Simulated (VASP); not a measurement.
# SrAg5 (P6/mmm) in VASP: notebook

Runs on SrAg5. Level: r2SCAN. Tasks: single point.

Program: VASP 6.6.1. These are calculated values, not measurements. Logs are shortened: lines on timing, memory, paths and dates and some standing lists are left out, and cuts for length are marked.

## 1. The cell of the first run

The structure is hexagonal, space group P6/mmm (No. 191). Conventional cell: a = 5.610 Å, b = 5.610 Å, c = 4.612 Å, α = 90.00°, β = 90.00°, γ = 120.00°. Within 4.3 Å of Sr (site symmetry 6/mmm) lie 18 Ag at 3.24 to 3.63 Å. Within 3.7 Å of Ag (site symmetry -6m2) lie 9 Ag at 2.82 to 3.24 Å and 3 Sr at 3.24 Å. Within 3.7 Å of Ag (site symmetry mmm) lie 8 Ag at 2.81 to 2.82 Å and 4 Sr at 3.63 Å.

## 2. Single point, r2SCAN (20.95 Å³/atom)

Contents of POSCAR:

```
SrAg5
1.0
    5.6103275970      0.0000000000      0.0000000000
   -2.8051637985      4.8586862226      0.0000000000
    0.0000000000      0.0000000000      4.6117377487
Sr Ag
1 5
Direct
    0.0000000000      0.0000000000      0.0000000000
    0.3333333333      0.6666666667      0.0000000000
    0.6666666667      0.3333333333      0.0000000000
    0.5000000000      0.0000000000      0.5000000000
    0.5000000000      0.5000000000      0.5000000000
    0.0000000000      0.5000000000      0.5000000000
```

Contents of INCAR.step1:

```
SYSTEM = SrAg5
PREC = Accurate
ENCUT = 520
ISMEAR = 0
SIGMA = 0.1
LREAL = .FALSE.
LASPH = .TRUE.
NELM = 60
NBANDS = 42
GGA = PE
ALGO = Normal
EDIFF = 1E-4
LWAVE = .TRUE.
LCHARG = .FALSE.
```

Contents of INCAR.step2:

```
SYSTEM = SrAg5
PREC = Accurate
ENCUT = 520
EDIFF = 1E-6
ISMEAR = 0
SIGMA = 0.1
LREAL = .FALSE.
LASPH = .TRUE.
NELM = 60
ALGO = Normal
ISIF = 2
LWAVE = .FALSE.
LCHARG = .FALSE.
METAGGA = R2SCAN
LMIXTAU = .TRUE.
NBANDS = 42
ISTART = 1
```

Contents of KPOINTS:

```
regular mesh
0
G
  6 6 8
  0 0 0
```

Potentials or basis: VASP PAW PBE potentials, release 64 (Sr_sv, Ag).

Run with:

```console
cat potpaw_PBE.64/Sr_sv/POTCAR potpaw_PBE.64/Ag/POTCAR > POTCAR
cp INCAR.step1 INCAR
mpirun -np 1 vasp_std > vasp.out
cp INCAR.step2 INCAR
mpirun -np 1 vasp_std > vasp.out
```

OUTCAR:

```text
SYSTEM = SrAg5
   PREC = Accurate
   ENCUT = 520
   EDIFF = 1E-6
   ISMEAR = 0
   LREAL = .FALSE.
   LASPH = .TRUE.
   NELM = 60
   ISIF = 2
   METAGGA = R2SCAN
   ISTART = 1

 ion  position               nearest neighbor table
   1  0.000  0.000  0.000-   2 3.24   3 3.24   3 3.24   2 3.24   3 3.24   2 3.24   4 3.63   4 3.63
                             4 3.63   4 3.63   6 3.63   6 3.63   6 3.63   5 3.63   5 3.63   6 3.63
   2  0.333  0.667  0.000-   6 2.82   6 2.82   4 2.82   4 2.82   5 2.82   5 2.82   1 3.24   3 3.24
                             3 3.24   1 3.24   1 3.24   3 3.24
   3  0.667  0.333  0.000-   6 2.82   6 2.82   4 2.82   4 2.82   5 2.82   5 2.82   2 3.24   1 3.24
                             2 3.24   1 3.24   1 3.24   2 3.24
   4  0.500  0.000  0.500-   5 2.81   6 2.81   5 2.81   6 2.81   2 2.82   3 2.82   2 2.82   3 2.82
                             1 3.63   1 3.63   1 3.63   1 3.63
   5  0.500  0.500  0.500-   6 2.81   6 2.81   4 2.81   4 2.81   2 2.82   3 2.82   2 2.82   3 2.82
                             1 3.63   1 3.63   1 3.63   1 3.63
   6  0.000  0.500  0.500-   5 2.81   5 2.81   4 2.81   4 2.81   2 2.82   3 2.82   2 2.82   3 2.82
                             1 3.63   1 3.63   1 3.63   1 3.63

  LATTYP: Found a hexagonal cell.
 ALAT       =     5.6103275970
 C/A-ratio  =     0.8220086383

  Lattice vectors:

 A1 = (   5.6103275970,   0.0000000000,   0.0000000000)
 A2 = (  -2.8051637985,   4.8586862226,   0.0000000000)
 A3 = (   0.0000000000,   0.0000000000,   4.6117377487)

Analysis of symmetry for initial positions (statically):
=====================================================================
 Subroutine PRICEL returns:
 Original cell was already a primitive cell.

 Routine SETGRP: Setting up the symmetry group for a
 hexagonal supercell.

 Subroutine GETGRP returns: Found 24 space group operations
 (whereof 24 operations were pure point group operations)
 out of a pool of 24 trial point group operations.

The static configuration has the point symmetry D_6h.

Analysis of symmetry for dynamics (positions and initial velocities):
=====================================================================
 Subroutine PRICEL returns:
 Original cell was already a primitive cell.

 Routine SETGRP: Setting up the symmetry group for a
 hexagonal supercell.

 Subroutine GETGRP returns: Found 24 space group operations
 (whereof 24 operations were pure point group operations)
 out of a pool of 24 trial point group operations.

The dynamic configuration has the point symmetry D_6h.

 Subroutine INISYM returns: Found 24 space group operations
 (whereof 24 operations are pure point group operations),
 and found     1 'primitive' translations

----------------------------------------------------------------------------------------

                                     Primitive cell

  volume of cell :     125.7105

  direct lattice vectors                    reciprocal lattice vectors
     5.610327597  0.000000000  0.000000000     0.178242711  0.102908477  0.000000000
    -2.805163799  4.858686223  0.000000000     0.000000000  0.205816954  0.000000000
     0.000000000  0.000000000  4.611737749     0.000000000  0.000000000  0.216838002

  length of vectors
     5.610327597  5.610327597  4.611737749     0.205816954  0.205816954  0.216838002

  position of ions in fractional coordinates (direct lattice)
     0.000000000  0.000000000  0.000000000
     0.333333333  0.666666667  0.000000000
     0.666666667  0.333333333  0.000000000
     0.500000000  0.000000000  0.500000000
     0.500000000  0.500000000  0.500000000
     0.000000000  0.500000000  0.500000000

  ion indices of the primitive-cell ions
   primitive index   ion index
                 1           1
                 2           2
                 3           3
                 4           4
                 5           5
                 6           6

----------------------------------------------------------------------------------------

 KPOINTS: regular mesh

Automatic generation of k-mesh.
 Grid dimensions read from file:
 generate k-points for:    6    6    8

 Generating k-lattice:

  Cartesian coordinates                     Fractional coordinates (reciprocal lattice)
     0.029707118  0.017151413  0.000000000     0.166666667  0.000000000  0.000000000
     0.000000000  0.034302826  0.000000000     0.000000000  0.166666667  0.000000000
     0.000000000  0.000000000  0.027104750     0.000000000  0.000000000  0.125000000

  Length of vectors
     0.034302826  0.034302826  0.027104750

  Shift w.r.t. Gamma in fractional coordinates (k-lattice)
     0.000000000  0.000000000  0.000000000

 Subroutine IBZKPT returns following result:
 ===========================================

 Found     35 irreducible k-points:

 Following reciprocal coordinates:
            Coordinates               Weight
  0.000000  0.000000  0.000000      1.000000
  0.166667 -0.000000  0.000000      6.000000
  0.333333 -0.000000  0.000000      6.000000
  0.500000  0.000000  0.000000      3.000000
  0.166667  0.166667  0.000000      6.000000
  0.333333  0.166667  0.000000     12.000000
[... 16 lines left out ...]
  0.166667 -0.000000  0.375000     12.000000
  0.333333 -0.000000  0.375000     12.000000
 [... further k-points ...]
   k-points           NKPTS =     35   k-points in BZ     NKDIM =     35   number of bands    NBANDS=     42
   number of dos      NEDOS =    301   number of ions     NIONS =      6
   total plane-waves  NPLWV =  63504
   dimension x,y,z NGX =    42 NGY =   42 NGZ =   36
   dimension x,y,z NGXF=    84 NGYF=   84 NGZF=   72
   ions per type =               1   5
   NGX,Y,Z   is equivalent  to a cutoff of  12.45, 12.45, 12.98 a.u.
   NGXF,Y,Z  is equivalent  to a cutoff of  24.89, 24.89, 25.95 a.u.
 SYSTEM =  SrAg5
   PREC   = accura    normal or accurate (medium, high low for compatibility)
   ISTART =      1    job   : 0-new  1-cont  2-samecut
   ICHARG =      0    charge: 1-file 2-atom 10-const
   ISPIN  =      1    spin polarized calculation?
   LNONCOLLINEAR =      F non collinear calculations
   LSORBIT =      F    spin-orbit coupling
   LASPH  =      T    aspherical Exc in radial PAW
   ENCUT  =  520.0 eV  38.22 Ry    6.18 a.u.  10.43 10.43  8.57*2*pi/ulx,y,z
   NELM   =     60;   NELMIN=  2; NELMDL=  0     # of ELM steps
   EDIFF  = 0.1E-05   stopping-criterion for ELM
   LREAL  =      F    real-space projection
   EDIFFG = 0.1E-04   stopping-criterion for IOM
   NSW    =      0    number of steps for IOM
   IBRION =     -1    ionic relax: 0-MD 1-quasi-New 2-CG
   NFREE  =      0    steps in history (QN), initial steepest desc. (CG)
   ISIF   =      2    stress and relaxation
   ISYM   =      2    0-nonsym 1-usesym 2-fastsym
   POTIM  = 0.5000    time-step for ionic-motion
   TEBEG  =    0.0;   TEEND  =   0.0 temperature during run
   PSTRESS=    0.0 pullay stress
   NELECT =      65.0000    total number of electrons
   NUPDOWN=      -1.0000    fix difference up-down
   EMIN   =  10.00;   EMAX   =-10.00  energy-range for DOS
   EFERMI =   0.00;   METHOD = LEGACY
   ISMEAR =     0;   SIGMA  =   0.10  broadening in eV -4-tet -1-fermi 0-gaus
   EFERMI_NEDOS =   21; number of points for ismear=-14 and -15
   IALGO  =     38    algorithm
   IMIX   =      4    mixing-type and parameters
     AMIX     =   0.40;   BMIX     =  1.00
     AMIX_MAG =   1.60;   BMIX_MAG =  1.00
  volume/ion in A,a.u.               =      20.95       141.39
  Fermi-wavevector in a.u.,A,eV,Ry     =   1.313980  2.483062 23.491046  1.726543
  Thomas-Fermi vector in A             =   2.444265
   LORBIT       =      0    0 simple, 1 ext, 2 COOP (PROOUT), +10 PAW based schemes
   METAGGA = R2SCAN    functional components
   LHFCALC =     F    Hartree Fock is set to
   AEXX    =    0.0000 exact exchange contribution
   IVDW    =     0    specifies the selected vdW correction
   LEPSILON=     F    determine dielectric tensor
   LRPA    =     F    only Hartree local field effects (RPA)
 non-spin polarized calculation
 Gauss-broadening in eV      SIGMA  =   0.10
  energy-cutoff  :      520.00
  volume of cell :      125.71
 maximum number of plane-waves:      3413
 NGX is ok and might be reduce to    42
   NGX = 21   NGY = 21   NGZ = 17

 number of electron      65.0000012 magnetization

 Free energy of the ion-electron system (eV)
  ---------------------------------------------------
  ext. energy  EPLUGINS =         0.00000000
  ---------------------------------------------------
  free energy    TOTEN  =      -122.94926870 eV

  energy without entropy =     -122.93810110  energy(sigma->0) =     -122.94368490

 E-fermi :   6.6789     XC(G=0): -11.6203

 val. band max:        6.6444315611   @ k =   0.3333  -0.0000   0.0000
 cond. band min:       6.6922958908   @ k =   0.3333  -0.0000   0.1250
 fundamental gap:      0.0478643297
 Fermi energy:         6.6788762090

 k-point     1 :       0.0000    0.0000    0.0000
  band No.  band energies     occupation
      1     -30.6810      2.00000
      2     -12.1013      2.00000
      3     -12.1013      2.00000
      4     -12.0854      2.00000
      5      -1.0987      2.00000
      6      -0.0297      2.00000
[... 34 lines left out ...]
     41      13.3600      0.00000
     42      13.3600      0.00000

 k-point     2 :       0.1667   -0.0000    0.0000
  band No.  band energies     occupation
      1     -30.6809      2.00000
      2     -12.1053      2.00000
      3     -12.1014      2.00000
      4     -12.0858      2.00000
      5      -0.9363      2.00000
      6       0.1085      2.00000
[... 34 lines left out ...]
     41      13.1486      0.00000
     42      13.5160      0.00000

 k-point     3 :       0.3333   -0.0000    0.0000
  band No.  band energies     occupation
      1     -30.6807      2.00000
      2     -12.1130      2.00000
      3     -12.1015      2.00000
      4     -12.0865      2.00000
      5      -0.5371      2.00000
      6       0.4107      2.00000
[... 897 lines left out ...]
      4     -12.0986      2.00000
      5      -0.2649      2.00000
      6      -0.2200      2.00000
[... 34 lines left out ...]
     41      12.0672      0.00000
     42      12.9494      0.00000

 k-point    24 :       0.3333   -0.0000    0.3750
  band No.  band energies     occupation
      1     -30.6793      2.00000
      2     -12.1295      2.00000
      3     -12.1066      2.00000
      4     -12.0978      2.00000
      5      -0.0639      2.00000
      6       0.0324      2.00000
[... 34 lines left out ...]
     41      12.6941      0.00000
     42      12.8356      0.00000

 [... further k-points ...]

------------------------ aborting loop because EDIFF is reached ----------------------------------------

  FORCE on cell =-STRESS in cart. coord.  units (eV):
  Direction    XX          YY          ZZ          XY          YZ          ZX
  --------------------------------------------------------------------------------------
  -------------------------------------------------------------------------------------
  Total        1.8781614      1.8781614      1.8339219      0.0000000      0.0000000      0.0000000
  in kB       23.9371150     23.9371150     23.3732839      0.0000000      0.0000000      0.0000000
  external PRESSURE =      23.7491713 kB  Pullay stress =       0.0000000 kB

 VOLUME and BASIS-vectors are now :
 -----------------------------------------------------------------------------
  energy-cutoff  :      520.00
  volume of cell :      125.71
      direct lattice vectors                 reciprocal lattice vectors
     5.610327597  0.000000000  0.000000000     0.178242711  0.102908477  0.000000000
    -2.805163799  4.858686223  0.000000000     0.000000000  0.205816954  0.000000000
     0.000000000  0.000000000  4.611737749     0.000000000  0.000000000  0.216838002

 POSITION                                       TOTAL-FORCE (eV/Angst)
 -----------------------------------------------------------------------------------
      0.00000      0.00000      0.00000        -0.000000      0.000000      0.000000
     -0.00000      3.23912      0.00000        -0.000000      0.000000      0.000000
      2.80516      1.61956      0.00000         0.000000     -0.000000      0.000000
      2.80516      0.00000      2.30587        -0.000000      0.000000      0.000000
      1.40258      2.42934      2.30587        -0.000000      0.000000      0.000000
     -1.40258      2.42934      2.30587        -0.000000      0.000000      0.000000
 -----------------------------------------------------------------------------------
    total drift:                               -0.000000      0.000000      0.000000

  FREE ENERGIE OF THE ION-ELECTRON SYSTEM (eV)
  ---------------------------------------------------
  free  energy   TOTEN  =      -122.9492687009 eV

  energy  without entropy=     -122.9381011015  energy(sigma->0) =     -122.94368490
```

It took 19 min on 1 thread of Intel Xeon 8259CL, shared host; peak memory 0.35 GiB.

What came out:

| Item | Value |
| --- | --- |
| Free energy | -122.9493 eV |
| Pressure | 2.4 GPa |
| Band gap on the k mesh | zero (an odd number of electrons rules out a gap without spin polarisation) |

Caveat: the PAW data sets were made with another functional, which shifts forces and pressure a little.

## 3. Single point, r2SCAN

This run uses another cell than the first one, of 21.60 Å³/atom.

Edit POSCAR of step 2 so:

```diff
@@ -2,5 +2,5 @@
 1.0
-    5.6103275970      0.0000000000      0.0000000000
-   -2.8051637985      4.8586862226      0.0000000000
-    0.0000000000      0.0000000000      4.6117377487
+    5.6782644568      0.0000000000      0.0000000000
+   -2.8391322284      4.9175212690      0.0000000000
+    0.0000000000      0.0000000000      4.6412833227
 Sr Ag
```

Contents of INCAR.step1:

```
  PREC = Accurate
  ENCUT = 520
  ISMEAR = 0
  SIGMA = 0.1
  LREAL = F
  LASPH = T
  NELM = 60
  NBANDS = 42
  GGA = PE
  ALGO = Normal
  EDIFF = 1E-4
  LWAVE = T
  LCHARG = F
```

Contents of INCAR.step2:

```
  PREC = Accurate
  ENCUT = 520
  EDIFF = 1E-6
  ISMEAR = 0
  SIGMA = 0.1
  LREAL = F
  LASPH = T
  NELM = 60
  ALGO = Normal
  ISIF = 2
  LWAVE = F
  LCHARG = F
  METAGGA = R2SCAN
  LMIXTAU = T
  NBANDS = 42
  ISTART = 1
```

Contents of KPOINTS:

```
regular mesh
0
Gamma
  6 6 8
```

Potentials or basis: VASP PAW PBE potentials, release 64 (Sr_sv, Ag).

Run with:

```console
cat potpaw_PBE.64/Sr_sv/POTCAR potpaw_PBE.64/Ag/POTCAR > POTCAR
cp INCAR.step1 INCAR
mpirun -np 1 vasp_std > vasp.out
cp INCAR.step2 INCAR
mpirun -np 1 vasp_std > vasp.out
```

It took 20 min on 1 thread of Intel Xeon 8259CL, shared host; peak memory 0.36 GiB.

It converged, with:

```yaml
Free_energy: -122.9796 eV
Pressure: 0.1 GPa
Band_gap_on_the_k_mesh: zero (an odd number of electrons rules out a gap without spin polarisation)
```

Levels at points of the mesh, in eV from the Fermi level:
| k point | band 30 | band 31 | band 32 | band 33 | band 34 | band 35 |
| --- | --- | --- | --- | --- | --- | --- |
| (0.00, 0.00, 0.00) | -3.20 | -0.34 | 0.49 | 0.49 | 0.66 | 1.56 |
| (0.50, 0.00, 0.00) | -3.95 | -3.28 | -0.35 | -0.14 | 1.61 | 2.55 |
| (0.00, 0.00, 0.50) | -3.28 | -3.20 | 0.31 | 0.31 | 0.39 | 1.03 |
| (0.50, 0.00, 0.50) | -3.27 | -2.23 | -2.13 | -1.56 | 1.23 | 1.24 |

Caveat: the PAW data sets were made with another functional, which shifts forces and pressure a little.

The gap in the log of VASP goes by the Fermi energy; the results here count the filled bands.